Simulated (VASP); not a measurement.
# YMg3 (Fm-3m) in VASP: further runs

YMg3 is run at these levels: r2SCAN; tasks: single point, relaxation of cell and atoms.

All numbers are computed with VASP 6.6.1; they aren't measurements. Logs are shortened: lines on timing, memory, paths and dates and some standing lists are left out, and cuts for length are marked.

## 1. The cell of the first run

It takes space group Fm-3m (No. 225, cubic). Conventional cell: a = 7.316 Å, b = 7.316 Å, c = 7.316 Å, α = 90.00°, β = 90.00°, γ = 90.00°. Y (site symmetry m-3m) has 14 Mg at 3.17 to 3.66 Å within 4.2 Å. Within 4.2 Å of Mg (site symmetry -43m) lie 4 Y at 3.17 Å and 10 Mg at 3.17 to 3.66 Å. Within 4.2 Å of Mg (site symmetry m-3m) lie 8 Mg at 3.17 Å and 6 Y at 3.66 Å.

## 2. Single point, r2SCAN

POSCAR

```
YMg3
1.0
    0.0000000000      3.6581017982      3.6581017982
    3.6581017982      0.0000000000      3.6581017982
    3.6581017982      3.6581017982      0.0000000000
Y Mg
1 3
Direct
    0.0000000000      0.0000000000      0.0000000000
    0.2500000000      0.2500000000      0.2500000000
    0.5000000000      0.5000000000      0.5000000000
    0.7500000000      0.7500000000      0.7500000000
```

INCAR.step1

```
SYSTEM = YMg3
PREC     = Accurate       ! precision mode
ENCUT    = 520            ! plane-wave cutoff, eV
ISMEAR   = -1             ! smearing method
SIGMA    = 0.05           ! smearing width, eV
LREAL    = .FALSE.        ! projectors in reciprocal space
LASPH    = .TRUE.         ! aspherical terms in the spheres
NELM     = 100            ! most SCF steps
NBANDS   = 16             ! bands
GGA      = PE             ! functional
ALGO     = Normal         ! electronic algorithm
EDIFF    = 1E-4           ! SCF threshold, eV
LWAVE    = .TRUE.         ! write WAVECAR
LCHARG   = .FALSE.        ! write CHGCAR
```

INCAR.step2

```
SYSTEM = YMg3
PREC     = Accurate       ! precision mode
ENCUT    = 520            ! plane-wave cutoff, eV
EDIFF    = 1E-6           ! SCF threshold, eV
ISMEAR   = -1             ! smearing method
SIGMA    = 0.05           ! smearing width, eV
LREAL    = .FALSE.        ! projectors in reciprocal space
LASPH    = .TRUE.         ! aspherical terms in the spheres
NELM     = 100            ! most SCF steps
ALGO     = Normal         ! electronic algorithm
ISIF     = 2              ! what is computed and relaxed
LWAVE    = .FALSE.        ! write WAVECAR
LCHARG   = .TRUE.         ! write CHGCAR
METAGGA  = R2SCAN         ! meta-GGA
LMIXTAU  = .TRUE.       
LELF     = .TRUE.         ! ELF
LVHAR    = .TRUE.       
NBANDS   = 16             ! bands
ISTART   = 1
```

KPOINTS

```
regular mesh
0
G
  9 9 9
  0 0 0
```

Potentials or basis: VASP PAW PBE potentials, release 64 (Y_sv, Mg).

Run with:

```console
> cat potpaw_PBE.64/Y_sv/POTCAR potpaw_PBE.64/Mg/POTCAR > POTCAR
> cp INCAR.step1 INCAR
> mpirun -np 1 vasp_std > vasp.out
> cp INCAR.step2 INCAR
> mpirun -np 1 vasp_std > vasp.out
```

OUTCAR:

```text
SYSTEM = YMg3
   PREC = Accurate
   ENCUT = 520
   EDIFF = 1E-6
   ISMEAR = -1
   LREAL = .FALSE.
   LASPH = .TRUE.
   NELM = 100
   ISIF = 2
   METAGGA = R2SCAN
   ISTART = 1

 ion  position               nearest neighbor table
   1  0.000  0.000  0.000-   4 3.17   4 3.17   4 3.17   2 3.17   4 3.17   2 3.17   2 3.17   2 3.17
                             3 3.66   3 3.66   3 3.66   3 3.66   3 3.66   3 3.66
   2  0.250  0.250  0.250-   1 3.17   1 3.17   1 3.17   1 3.17   3 3.17   3 3.17   3 3.17   3 3.17

   3  0.500  0.500  0.500-   2 3.17   2 3.17   2 3.17   2 3.17   4 3.17   4 3.17   4 3.17   4 3.17
                             1 3.66   1 3.66   1 3.66   1 3.66   1 3.66   1 3.66
   4  0.750  0.750  0.750-   3 3.17   3 3.17   3 3.17   1 3.17   3 3.17   1 3.17   1 3.17   1 3.17

  LATTYP: Found a face centered cubic cell.
 ALAT       =     7.3162035964

  Lattice vectors:

 A1 = (   0.0000000000,   3.6581017982,   3.6581017982)
 A2 = (   3.6581017982,   0.0000000000,   3.6581017982)
 A3 = (   3.6581017982,   3.6581017982,   0.0000000000)

Analysis of symmetry for initial positions (statically):
=====================================================================
 Subroutine PRICEL returns:
 Original cell was already a primitive cell.

 Routine SETGRP: Setting up the symmetry group for a
 face centered cubic supercell.

 Subroutine GETGRP returns: Found 48 space group operations
 (whereof 48 operations were pure point group operations)
 out of a pool of 48 trial point group operations.

The static configuration has the point symmetry O_h .

Analysis of symmetry for dynamics (positions and initial velocities):
=====================================================================
 Subroutine PRICEL returns:
 Original cell was already a primitive cell.

 Routine SETGRP: Setting up the symmetry group for a
 face centered cubic supercell.

 Subroutine GETGRP returns: Found 48 space group operations
 (whereof 48 operations were pure point group operations)
 out of a pool of 48 trial point group operations.

The dynamic configuration has the point symmetry O_h .

 Subroutine INISYM returns: Found 48 space group operations
 (whereof 48 operations are pure point group operations),
 and found     1 'primitive' translations

----------------------------------------------------------------------------------------

                                     Primitive cell

  volume of cell :      97.9033

  direct lattice vectors                    reciprocal lattice vectors
[... 88 lines left out ...]
   LASPH  =      T    aspherical Exc in radial PAW
   ENCUT  =  520.0 eV  38.22 Ry    6.18 a.u.   9.62  9.62  9.62*2*pi/ulx,y,z
   NELM   =    100;   NELMIN=  2; NELMDL=  0     # of ELM steps
   EDIFF  = 0.1E-05   stopping-criterion for ELM
   LREAL  =      F    real-space projection
   EDIFFG = 0.1E-04   stopping-criterion for IOM
   NSW    =      0    number of steps for IOM
   IBRION =     -1    ionic relax: 0-MD 1-quasi-New 2-CG
   NFREE  =      0    steps in history (QN), initial steepest desc. (CG)
   ISIF   =      2    stress and relaxation
   ISYM   =      2    0-nonsym 1-usesym 2-fastsym
   POTIM  = 0.5000    time-step for ionic-motion
   TEBEG  =    0.0;   TEEND  =   0.0 temperature during run
   PSTRESS=    0.0 pullay stress
   NELECT =      17.0000    total number of electrons
   NUPDOWN=      -1.0000    fix difference up-down
   EMIN   =  10.00;   EMAX   =-10.00  energy-range for DOS
   EFERMI =   0.00;   METHOD = LEGACY
   ISMEAR =    -1;   SIGMA  =   0.05  broadening in eV -4-tet -1-fermi 0-gaus
   EFERMI_NEDOS =   21; number of points for ismear=-14 and -15
   IALGO  =     38    algorithm
   IMIX   =      4    mixing-type and parameters
     AMIX     =   0.40;   BMIX     =  1.00
     AMIX_MAG =   1.60;   BMIX_MAG =  1.00
  volume/ion in A,a.u.               =      24.48       165.17
  Fermi-wavevector in a.u.,A,eV,Ry     =   0.913325  1.725934 11.349471  0.834163
  Thomas-Fermi vector in A             =   2.037824
   LORBIT       =      0    0 simple, 1 ext, 2 COOP (PROOUT), +10 PAW based schemes
   METAGGA = R2SCAN    functional components
   LHFCALC =     F    Hartree Fock is set to
   AEXX    =    0.0000 exact exchange contribution
   IVDW    =     0    specifies the selected vdW correction
   LEPSILON=     F    determine dielectric tensor
   LRPA    =     F    only Hartree local field effects (RPA)
 non-spin polarized calculation
  energy-cutoff  :      520.00
  volume of cell :       97.90
 maximum number of plane-waves:      2685
   NGX = 19   NGY = 19   NGZ = 19

 number of electron      17.0000001 magnetization

 Free energy of the ion-electron system (eV)
  ---------------------------------------------------
  ext. energy  EPLUGINS =         0.00000000
  ---------------------------------------------------
  free energy    TOTEN  =       -33.14918303 eV

  energy without entropy =      -33.13133765  energy(sigma->0) =      -33.14026034

 E-fermi :   2.9207     XC(G=0):  -9.4944

 val. band max:        2.9194584298   @ k =   0.4444   0.2222   0.1111
 cond. band min:       2.9573954988   @ k =   0.3333   0.1111   0.0000
 fundamental gap:      0.0379370691
 Fermi energy:         2.9206728368

 k-point     1 :       0.0000    0.0000    0.0000
  band No.  band energies     occupation
      1     -41.6864      2.00000
      2     -21.0402      2.00000
      3     -21.0402      2.00000
      4     -21.0402      2.00000
      5      -3.8098      2.00000
      6       2.2215      2.00000
[... 433 lines left out ...]
      3     -21.0457      2.00000
      4     -21.0457      2.00000
      5      -1.4340      2.00000
      6      -0.2796      2.00000
[... 8 lines left out ...]
     15       9.0100      0.00000
     16       9.5102      0.00000

 [... further k-points ...]
[... 5 lines left out ...]
  --------------------------------------------------------------------------------------
  -------------------------------------------------------------------------------------
  Total       -0.1543577     -0.1543577     -0.1543577      0.0000000     -0.0000000      0.0000000
  in kB       -2.5260468     -2.5260468     -2.5260468      0.0000000     -0.0000000      0.0000000
  external PRESSURE =      -2.5260468 kB  Pullay stress =       0.0000000 kB

 VOLUME and BASIS-vectors are now :
 -----------------------------------------------------------------------------
  energy-cutoff  :      520.00
  volume of cell :       97.90
      direct lattice vectors                 reciprocal lattice vectors
     0.000000000  3.658101798  3.658101798    -0.136682910  0.136682910  0.136682910
     3.658101798  0.000000000  3.658101798     0.136682910 -0.136682910  0.136682910
     3.658101798  3.658101798  0.000000000     0.136682910  0.136682910 -0.136682910

 POSITION                                       TOTAL-FORCE (eV/Angst)
 -----------------------------------------------------------------------------------
      0.00000      0.00000      0.00000         0.000000      0.000000      0.000000
      1.82905      1.82905      1.82905        -0.000000     -0.000000     -0.000000
      3.65810      3.65810      3.65810         0.000000      0.000000      0.000000
      5.48715      5.48715      5.48715         0.000000      0.000000     -0.000000
 -----------------------------------------------------------------------------------
    total drift:                               -0.000000      0.000000     -0.000000

  FREE ENERGIE OF THE ION-ELECTRON SYSTEM (eV)
  ---------------------------------------------------
  free  energy   TOTEN  =       -33.1491830344 eV

  energy  without entropy=      -33.1313376535  energy(sigma->0) =      -33.14026034
```

Run time: 2.7 min. Hardware: 1 thread of Intel Xeon 6975P-C (Granite Rapids), shared host; peak memory 0.3 GiB.

What came out:

| Item | Value |
| --- | --- |
| Free energy | -33.1492 eV |
| Pressure | -0.3 GPa |
| Band gap on the k mesh | zero (an odd number of electrons rules out a gap without spin polarisation) |

Levels at points of the mesh, in eV from the Fermi level:
```
           k point  band 4  band 5  band 6  band 7  band 8  band 9  band 10  band 11  band 12  band 13
(0.00, 0.00, 0.00)  -23.96   -6.73   -0.70   -0.70   -0.70    0.93     0.93     1.98     1.98     1.98
```

Caveat: the PAW data sets were made with another functional, which shifts forces and pressure a little.

## 3. Relaxation of cell and atoms, r2SCAN

This run uses another cell than the first one, of 24.31 Å³/atom.

POSCAR

```
YMg3
1.0
    0.0000000000      3.6497826000      3.6497826000
    3.6497826000      0.0000000000      3.6497826000
    3.6497826000      3.6497826000      0.0000000000
Y Mg
1 3
Direct
    0.0000000000      0.0000000000      0.0000000000
    0.2500000000      0.2500000000      0.2500000000
    0.5000000000      0.5000000000      0.5000000000
    0.7500000000      0.7500000000      0.7500000000
```

INCAR.step1

```
SYSTEM = YMg3
PREC     = Accurate       ! precision mode
ENCUT    = 600            ! plane-wave cutoff, eV
ISMEAR   = -1             ! smearing method
SIGMA    = 0.05           ! smearing width, eV
LREAL    = .False.        ! projectors in reciprocal space
LASPH    = .True.         ! aspherical terms in the spheres
NELM     = 100            ! most SCF steps
GGA      = PE             ! functional
ALGO     = Normal         ! electronic algorithm
EDIFF    = 1E-4           ! SCF threshold, eV
LWAVE    = .True.         ! write WAVECAR
LCHARG   = .False.        ! write CHGCAR
```

INCAR.step2

```
SYSTEM = YMg3
PREC     = Accurate       ! precision mode
ENCUT    = 600            ! plane-wave cutoff, eV
EDIFF    = 1E-6           ! SCF threshold, eV
ISMEAR   = -1             ! smearing method
SIGMA    = 0.05           ! smearing width, eV
LREAL    = .False.        ! projectors in reciprocal space
LASPH    = .True.         ! aspherical terms in the spheres
NELM     = 100            ! most SCF steps
ALGO     = Normal         ! electronic algorithm
ISIF     = 3              ! what is computed and relaxed
LWAVE    = .False.        ! write WAVECAR
LCHARG   = .False.        ! write CHGCAR
METAGGA  = R2SCAN         ! meta-GGA
LMIXTAU  = .True.       
IBRION   = 2              ! ionic algorithm
NSW      = 80             ! ionic steps
EDIFFG   = -0.01          ! ionic threshold
ISTART   = 1
```

KPOINTS

```
regular mesh
0
Gamma
  9 9 9
  0 0 0
```

Potentials or basis: VASP PAW PBE potentials, release 64 (Y_sv, Mg).

Run with:

```console
> cat potpaw_PBE.64/Y_sv/POTCAR potpaw_PBE.64/Mg/POTCAR > POTCAR
> cp INCAR.step1 INCAR
> mpirun -np 1 vasp_std > vasp.out
> cp INCAR.step2 INCAR
> mpirun -np 1 vasp_std > vasp.out
```

It took 2.3 min on 1 thread of Intel Xeon 6975P-C (Granite Rapids), shared host; peak memory 0.33 GiB.

Results (log left out):

```yaml
Free_energy: -33.1504 eV
Pressure_after_relaxing: 0.1 GPa
Band_gap_on_the_k_mesh: zero (an odd number of electrons rules out a gap without spin polarisation)
```

Final structure:
```xyz
4
Lattice="0.0000 3.6498 3.6498 3.6498 0.0000 3.6498 3.6498 3.6498 0.0000" Properties=species:S:1:pos:R:3 pbc="T T T"
Y     0.0000    0.0000    0.0000
Mg    1.8249    1.8249    1.8249
Mg    3.6498    3.6498    3.6498
Mg    5.4747    5.4747    5.4747
```

Levels at points of the mesh, in eV from the Fermi level:
```csv
k point,band 6,band 7,band 8,band 9,band 10,band 11
"(0.00, 0.00, 0.00)",-0.71,-0.71,-0.71,0.93,0.93,1.99
```

Caveat: the relaxation stopped at its first step, so nothing moved; the PAW data sets were made with another functional, which shifts forces and pressure a little.
